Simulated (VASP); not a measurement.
# Zr2As3S (P4mm) in VASP: single point with PBEsol

Aim: the single point of Zr2As3S with PBEsol.

Everything below comes from runs of VASP 6.6.1. Logs are shortened: lines on timing, memory, paths and dates and some standing lists are left out, and cuts for length are marked.

## 1. The cell of the first run

The structure is tetragonal, space group P4mm (No. 99). The conventional cell has a = 3.765 Å, b = 3.765 Å, c = 7.986 Å, α = 90.00°, β = 90.00°, γ = 90.00°. Within 3.8 Å of Zr (site symmetry 4mm) lie 4 S at 2.79 Å and 5 As at 2.79 to 2.86 Å and 4 Zr at 3.77 Å. Zr (site symmetry 4mm) has 8 As at 2.80 to 2.89 Å and 1 S at 2.83 Å and 4 Zr at 3.77 Å within 3.8 Å. As (site symmetry 2mm) has 6 As at 2.66 to 3.58 Å and 4 Zr at 2.86 to 2.89 Å and 2 S at 3.52 Å within 3.6 Å. As (site symmetry 4mm) has 5 Zr at 2.79 to 2.80 Å and 4 S at 3.31 Å and 8 As at 3.58 to 3.77 Å within 3.8 Å. S (site symmetry 4mm) has 5 Zr at 2.79 to 2.83 Å and 8 As at 3.31 to 3.52 Å and 4 S at 3.77 Å within 3.8 Å.

## 2. Single point, PBEsol

File INCAR:

```
  PREC = Accurate
  ENCUT = 520
  EDIFF = 1E-6
  ISMEAR = 0
  SIGMA = 0.1
  LREAL = F
  LASPH = T
  NELM = 100
  ALGO = Fast
  ISIF = 2
  LWAVE = F
  LCHARG = F
  GGA = PS
  NBANDS = 32
```

File KPOINTS:

```
regular mesh
0
Gamma
  10 10 6
```

File POSCAR:

```
Zr2As3S
1.0
    3.7653037477      0.0000000000      0.0000000000
    0.0000000000      3.7653037477      0.0000000000
    0.0000000000      0.0000000000      7.9859152120
Zr As S
2 3 1
Direct
    0.5000000000      0.5000000000      0.7282590794
    0.0000000000      0.0000000000      0.2717256441
    0.5000000000      0.0000000000      0.9976148900
    0.0000000000      0.5000000000      0.9976148900
    0.5000000000      0.5000000000      0.3792218463
    0.0000000000      0.0000000000      0.6255626501
```

Potentials or basis: VASP PAW PBE potentials, release 64 (Zr_sv, As, S).

Run with:

```bash
$ cat potpaw_PBE.64/Zr_sv/POTCAR potpaw_PBE.64/As/POTCAR potpaw_PBE.64/S/POTCAR > POTCAR
$ mpirun -np 1 vasp_std > vasp.out
```

OUTCAR:

```text
PREC = Accurate
   ENCUT = 520
   EDIFF = 1E-6
   ISMEAR = 0
   LREAL = F
   LASPH = T
   NELM = 100
   ISIF = 2
   GGA = PS

 ion  position               nearest neighbor table
   1  0.500  0.500  0.728-   6 2.79   6 2.79   6 2.79   6 2.79   5 2.79   3 2.86   4 2.86   4 2.86
                             3 2.86
   2  0.000  0.000  0.272-   5 2.80   5 2.80   5 2.80   5 2.80   6 2.83   3 2.89   3 2.89   4 2.89
                             4 2.89
   3  0.500  0.000  0.998-   4 2.66   4 2.66   4 2.66   4 2.66   1 2.86   1 2.86   2 2.89   2 2.89

   4  0.000  0.500  0.998-   3 2.66   3 2.66   3 2.66   3 2.66   1 2.86   1 2.86   2 2.89   2 2.89

   5  0.500  0.500  0.379-   1 2.79   2 2.80   2 2.80   2 2.80   2 2.80
   6  0.000  0.000  0.626-   1 2.79   1 2.79   1 2.79   1 2.79   2 2.83

  LATTYP: Found a simple tetragonal cell.
 ALAT       =     3.7653037477
 C/A-ratio  =     2.1209219089

  Lattice vectors:

 A1 = (   3.7653037477,   0.0000000000,   0.0000000000)
 A2 = (   0.0000000000,   3.7653037477,   0.0000000000)
 A3 = (   0.0000000000,   0.0000000000,   7.9859152120)

Analysis of symmetry for initial positions (statically):
=====================================================================
 Subroutine PRICEL returns:
 Original cell was already a primitive cell.

 Routine SETGRP: Setting up the symmetry group for a
 simple tetragonal supercell.

 Subroutine GETGRP returns: Found  8 space group operations
 (whereof  8 operations were pure point group operations)
 out of a pool of 16 trial point group operations.

The static configuration has the point symmetry C_4v.

Analysis of symmetry for dynamics (positions and initial velocities):
=====================================================================
 Subroutine PRICEL returns:
 Original cell was already a primitive cell.

 Routine SETGRP: Setting up the symmetry group for a
 simple tetragonal supercell.

 Subroutine GETGRP returns: Found  8 space group operations
 (whereof  8 operations were pure point group operations)
 out of a pool of 16 trial point group operations.

The dynamic configuration has the point symmetry C_4v.

 Subroutine INISYM returns: Found  8 space group operations
 (whereof  8 operations are pure point group operations),
 and found     1 'primitive' translations

----------------------------------------------------------------------------------------

                                     Primitive cell

  volume of cell :     113.2204

  direct lattice vectors                    reciprocal lattice vectors
     3.765303748  0.000000000  0.000000000     0.265582823  0.000000000  0.000000000
     0.000000000  3.765303748  0.000000000     0.000000000  0.265582823  0.000000000
     0.000000000  0.000000000  7.985915212     0.000000000  0.000000000  0.125220463

  length of vectors
     3.765303748  3.765303748  7.985915212     0.265582823  0.265582823  0.125220463

  position of ions in fractional coordinates (direct lattice)
     0.500000000  0.500000000  0.728259079
     0.000000000  0.000000000  0.271725644
     0.500000000  0.000000000  0.997614890
     0.000000000  0.500000000  0.997614890
     0.500000000  0.500000000  0.379221846
     0.000000000  0.000000000  0.625562650

  ion indices of the primitive-cell ions
   primitive index   ion index
                 1           1
                 2           2
                 3           3
                 4           4
                 5           5
                 6           6

----------------------------------------------------------------------------------------

 KPOINTS: regular mesh

Automatic generation of k-mesh.
 Grid dimensions read from file:
 generate k-points for:   10   10    6

 Generating k-lattice:

  Cartesian coordinates                     Fractional coordinates (reciprocal lattice)
     0.026558282  0.000000000  0.000000000     0.100000000  0.000000000  0.000000000
     0.000000000  0.026558282  0.000000000     0.000000000  0.100000000  0.000000000
     0.000000000  0.000000000  0.020870077     0.000000000  0.000000000  0.166666667

  Length of vectors
     0.026558282  0.026558282  0.020870077

  Shift w.r.t. Gamma in fractional coordinates (k-lattice)
     0.000000000  0.000000000  0.000000000

 Subroutine IBZKPT returns following result:
 ===========================================

 Found     84 irreducible k-points:

 Following reciprocal coordinates:
            Coordinates               Weight
  0.000000  0.000000  0.000000      1.000000
  0.100000  0.000000  0.000000      4.000000
  0.200000  0.000000  0.000000      4.000000
  0.300000  0.000000  0.000000      4.000000
  0.400000  0.000000  0.000000      4.000000
  0.500000  0.000000  0.000000      2.000000
[... 16 lines left out ...]
  0.100000  0.000000  0.166667      8.000000
  0.200000  0.000000  0.166667      8.000000
 [... further k-points ...]
   k-points           NKPTS =     84   k-points in BZ     NKDIM =     84   number of bands    NBANDS=     32
   number of dos      NEDOS =    301   number of ions     NIONS =      6
   total plane-waves  NPLWV =  47040
   dimension x,y,z NGX =    28 NGY =   28 NGZ =   60
   dimension x,y,z NGXF=    56 NGYF=   56 NGZF=  120
   ions per type =               2   3   1
   NGX,Y,Z   is equivalent  to a cutoff of  12.36, 12.36, 12.49 a.u.
   NGXF,Y,Z  is equivalent  to a cutoff of  24.73, 24.73, 24.98 a.u.
 SYSTEM =  unknown system
   PREC   = accura    normal or accurate (medium, high low for compatibility)
   ISTART =      0    job   : 0-new  1-cont  2-samecut
   ICHARG =      2    charge: 1-file 2-atom 10-const
   ISPIN  =      1    spin polarized calculation?
   LNONCOLLINEAR =      F non collinear calculations
   LSORBIT =      F    spin-orbit coupling
   LASPH  =      T    aspherical Exc in radial PAW
   ENCUT  =  520.0 eV  38.22 Ry    6.18 a.u.   7.00  7.00 14.85*2*pi/ulx,y,z
   NELM   =    100;   NELMIN=  2; NELMDL= -5     # of ELM steps
   EDIFF  = 0.1E-05   stopping-criterion for ELM
   LREAL  =      F    real-space projection
   EDIFFG = 0.1E-04   stopping-criterion for IOM
   NSW    =      0    number of steps for IOM
   IBRION =     -1    ionic relax: 0-MD 1-quasi-New 2-CG
   NFREE  =      0    steps in history (QN), initial steepest desc. (CG)
   ISIF   =      2    stress and relaxation
   ISYM   =      2    0-nonsym 1-usesym 2-fastsym
   POTIM  = 0.5000    time-step for ionic-motion
   TEBEG  =    0.0;   TEEND  =   0.0 temperature during run
   PSTRESS=    0.0 pullay stress
   NELECT =      45.0000    total number of electrons
   NUPDOWN=      -1.0000    fix difference up-down
   EMIN   =  10.00;   EMAX   =-10.00  energy-range for DOS
   EFERMI =   0.00;   METHOD = LEGACY
   ISMEAR =     0;   SIGMA  =   0.10  broadening in eV -4-tet -1-fermi 0-gaus
   EFERMI_NEDOS =   21; number of points for ismear=-14 and -15
   IALGO  =     68    algorithm
   IMIX   =      4    mixing-type and parameters
     AMIX     =   0.40;   BMIX     =  1.00
     AMIX_MAG =   1.60;   BMIX_MAG =  1.00
  volume/ion in A,a.u.               =      18.87       127.34
  Fermi-wavevector in a.u.,A,eV,Ry     =   1.203661  2.274589 19.712109  1.448799
  Thomas-Fermi vector in A             =   2.339408
   LORBIT       =      0    0 simple, 1 ext, 2 COOP (PROOUT), +10 PAW based schemes
   GGA     = PS    functional components
   LHFCALC =     F    Hartree Fock is set to
   AEXX    =    0.0000 exact exchange contribution
   IVDW    =     0    specifies the selected vdW correction
   LEPSILON=     F    determine dielectric tensor
   LRPA    =     F    only Hartree local field effects (RPA)
 non-spin polarized calculation
 RMM-DIIS sequential band-by-band and
 Gauss-broadening in eV      SIGMA  =   0.10
  energy-cutoff  :      520.00
  volume of cell :      113.22
 maximum number of plane-waves:      3068
   NGX = 15   NGY = 15   NGZ = 29

 number of electron      45.0000001 magnetization

 Free energy of the ion-electron system (eV)
  ---------------------------------------------------
  ext. energy  EPLUGINS =         0.00000000
  ---------------------------------------------------
  free energy    TOTEN  =       -44.20153785 eV

  energy without entropy =      -44.19431138  energy(sigma->0) =      -44.19792461

 E-fermi :   8.3701     XC(G=0): -11.1876

 val. band max:        8.3355463180   @ k =   0.3000   0.2000   0.1667
 cond. band min:       8.3787988435   @ k =   0.3000   0.2000   0.3333
 fundamental gap:      0.0432525255
 Fermi energy:         8.3700800342

 k-point     1 :       0.0000    0.0000    0.0000
  band No.  band energies     occupation
      1     -41.5322      2.00000
      2     -41.0468      2.00000
      3     -19.5644      2.00000
      4     -19.5644      2.00000
      5     -19.5557      2.00000
      6     -19.2129      2.00000
[... 24 lines left out ...]
     31      11.8764      0.00000
     32      11.9547      0.00000

 k-point     2 :       0.1000    0.0000    0.0000
  band No.  band energies     occupation
      1     -41.5316      2.00000
      2     -41.0461      2.00000
      3     -19.5775      2.00000
      4     -19.5631      2.00000
      5     -19.5536      2.00000
      6     -19.2112      2.00000
[... 24 lines left out ...]
     31      11.8502      0.00000
     32      12.7883      0.00000
[... 733 lines left out ...]
     31      11.7694      0.00000
     32      11.8579      0.00000

 k-point    24 :       0.2000    0.0000    0.1667
  band No.  band energies     occupation
      1     -41.5300      2.00000
      2     -41.0445      2.00000
      3     -19.6117      2.00000
      4     -19.5597      2.00000
      5     -19.5480      2.00000
      6     -19.2073      2.00000
[... 24 lines left out ...]
     31      11.8560      0.00000
     32      12.0264      0.00000

 [... further k-points ...]

------------------------ aborting loop because EDIFF is reached ----------------------------------------

  FORCE on cell =-STRESS in cart. coord.  units (eV):
  Direction    XX          YY          ZZ          XY          YZ          ZX
  --------------------------------------------------------------------------------------
  -------------------------------------------------------------------------------------
  Total       -2.4486921     -2.4486921     -2.2424384      0.0000000      0.0000000     -0.0000000
  in kB      -34.6513403    -34.6513403    -31.7326523      0.0000000      0.0000000     -0.0000000
  external PRESSURE =     -33.6784443 kB  Pullay stress =       0.0000000 kB

 VOLUME and BASIS-vectors are now :
 -----------------------------------------------------------------------------
  energy-cutoff  :      520.00
  volume of cell :      113.22
      direct lattice vectors                 reciprocal lattice vectors
     3.765303748  0.000000000  0.000000000     0.265582823  0.000000000  0.000000000
     0.000000000  3.765303748  0.000000000     0.000000000  0.265582823  0.000000000
     0.000000000  0.000000000  7.985915212     0.000000000  0.000000000  0.125220463

 POSITION                                       TOTAL-FORCE (eV/Angst)
 -----------------------------------------------------------------------------------
      1.88265      1.88265      5.81582        -0.000000      0.000000      0.001783
      0.00000      0.00000      2.16998         0.000000     -0.000000     -0.039646
      1.88265      0.00000      7.96687        -0.000000     -0.000000      0.055710
      0.00000      1.88265      7.96687        -0.000000     -0.000000      0.055710
      1.88265      1.88265      3.02843        -0.000000     -0.000000     -0.019198
      0.00000      0.00000      4.99569        -0.000000     -0.000000     -0.054359
 -----------------------------------------------------------------------------------
    total drift:                                0.000000      0.000000     -0.000436

  FREE ENERGIE OF THE ION-ELECTRON SYSTEM (eV)
  ---------------------------------------------------
  free  energy   TOTEN  =       -44.2015378450 eV

  energy  without entropy=      -44.1943113795  energy(sigma->0) =      -44.19792461
```

It took 9.6 min on 1 thread of Intel Xeon Platinum 8259CL at 2.50GHz (Skylake/Cascade Lake), shared host; peak memory 0.4 GiB.

Results:

```yaml
Free_energy: -44.2015 eV
Pressure: -3.4 GPa
Largest_force: 0.056 eV/Å
Band_gap_on_the_k_mesh: zero (an odd number of electrons rules out a gap without spin polarisation)
```

Forces on the atoms (eV/Å):
```
Zr   0.000  0.000  0.002
Zr   0.000  0.000 -0.040
As   0.000  0.000  0.056
As   0.000  0.000  0.056
As   0.000  0.000 -0.019
S    0.000  0.000 -0.054
```

Levels at points of the mesh, in eV from the Fermi level:
```tsv
k point	band 18	band 19	band 20	band 21	band 22	band 23	band 24	band 25	band 26	band 27
(0.00, 0.00, 0.00)	-3.38	-2.60	-1.00	-0.46	-0.41	-0.41	0.29	0.74	0.79	0.79
(0.50, 0.00, 0.00)	-2.57	-2.34	-2.05	-1.91	-1.76	-0.82	-0.68	1.28	1.51	2.02
(0.50, 0.50, 0.00)	-3.48	-3.48	-2.84	-2.30	-2.30	2.17	2.25	2.25	2.44	2.61
(0.00, 0.00, 0.50)	-3.42	-2.78	-1.96	-0.56	-0.48	-0.48	0.76	1.11	1.24	1.24
(0.50, 0.00, 0.50)	-2.80	-2.33	-2.03	-1.84	-1.45	-0.19	0.09	1.33	1.34	1.86
(0.50, 0.50, 0.50)	-3.46	-3.46	-2.36	-2.36	-2.07	1.28	1.69	2.17	2.17	2.17
```

Caveat: the cell stands under tension; the PAW data sets were made with another functional, which shifts forces and pressure a little.

The gap in the log of VASP goes by the Fermi energy; the results here count the filled bands.